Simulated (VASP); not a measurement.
Input of a VASP 6.6.1 run:

The input INCAR:

```
SYSTEM = Li
  PREC = Accurate
  ENCUT = 520
  EDIFF = 1E-6
  ISMEAR = -1
  SIGMA = 0.04
  LREAL = .False.
  LASPH = .True.
  NELM = 100
  ALGO = Normal
  ISIF = 2
  LWAVE = .False.
  LCHARG = .False.
  GGA = PE
  NBANDS = 8
```

File KPOINTS:

```
regular mesh
0
Gamma
  6 6 6
  0 0 0
```

File POSCAR:

```
Li
1.0
   -1.7546500000      1.7546500000      1.7546500000
    1.7546500000     -1.7546500000      1.7546500000
    1.7546500000      1.7546500000     -1.7546500000
Li
1
Direct
    0.0000000000      0.0000000000      0.0000000000
```

Potentials or basis: VASP PAW PBE potentials, release 64 (Li_sv).

Run with:

```console
$ cat potpaw_PBE.64/Li_sv/POTCAR > POTCAR
$ mpirun -np 1 vasp_std > vasp.out
```

Task: Estimate the band gap on the k mesh.

Result: None (metal or under the smearing width).

Caveat: the k mesh is coarse (spacing up to 0.42 Å⁻¹), so the values aren't converged.

The PBE single point behind this took 4.9 s of wall time on one MPI rank of Intel Xeon 6975P-C. The host was shared with other jobs, which can slow a run.
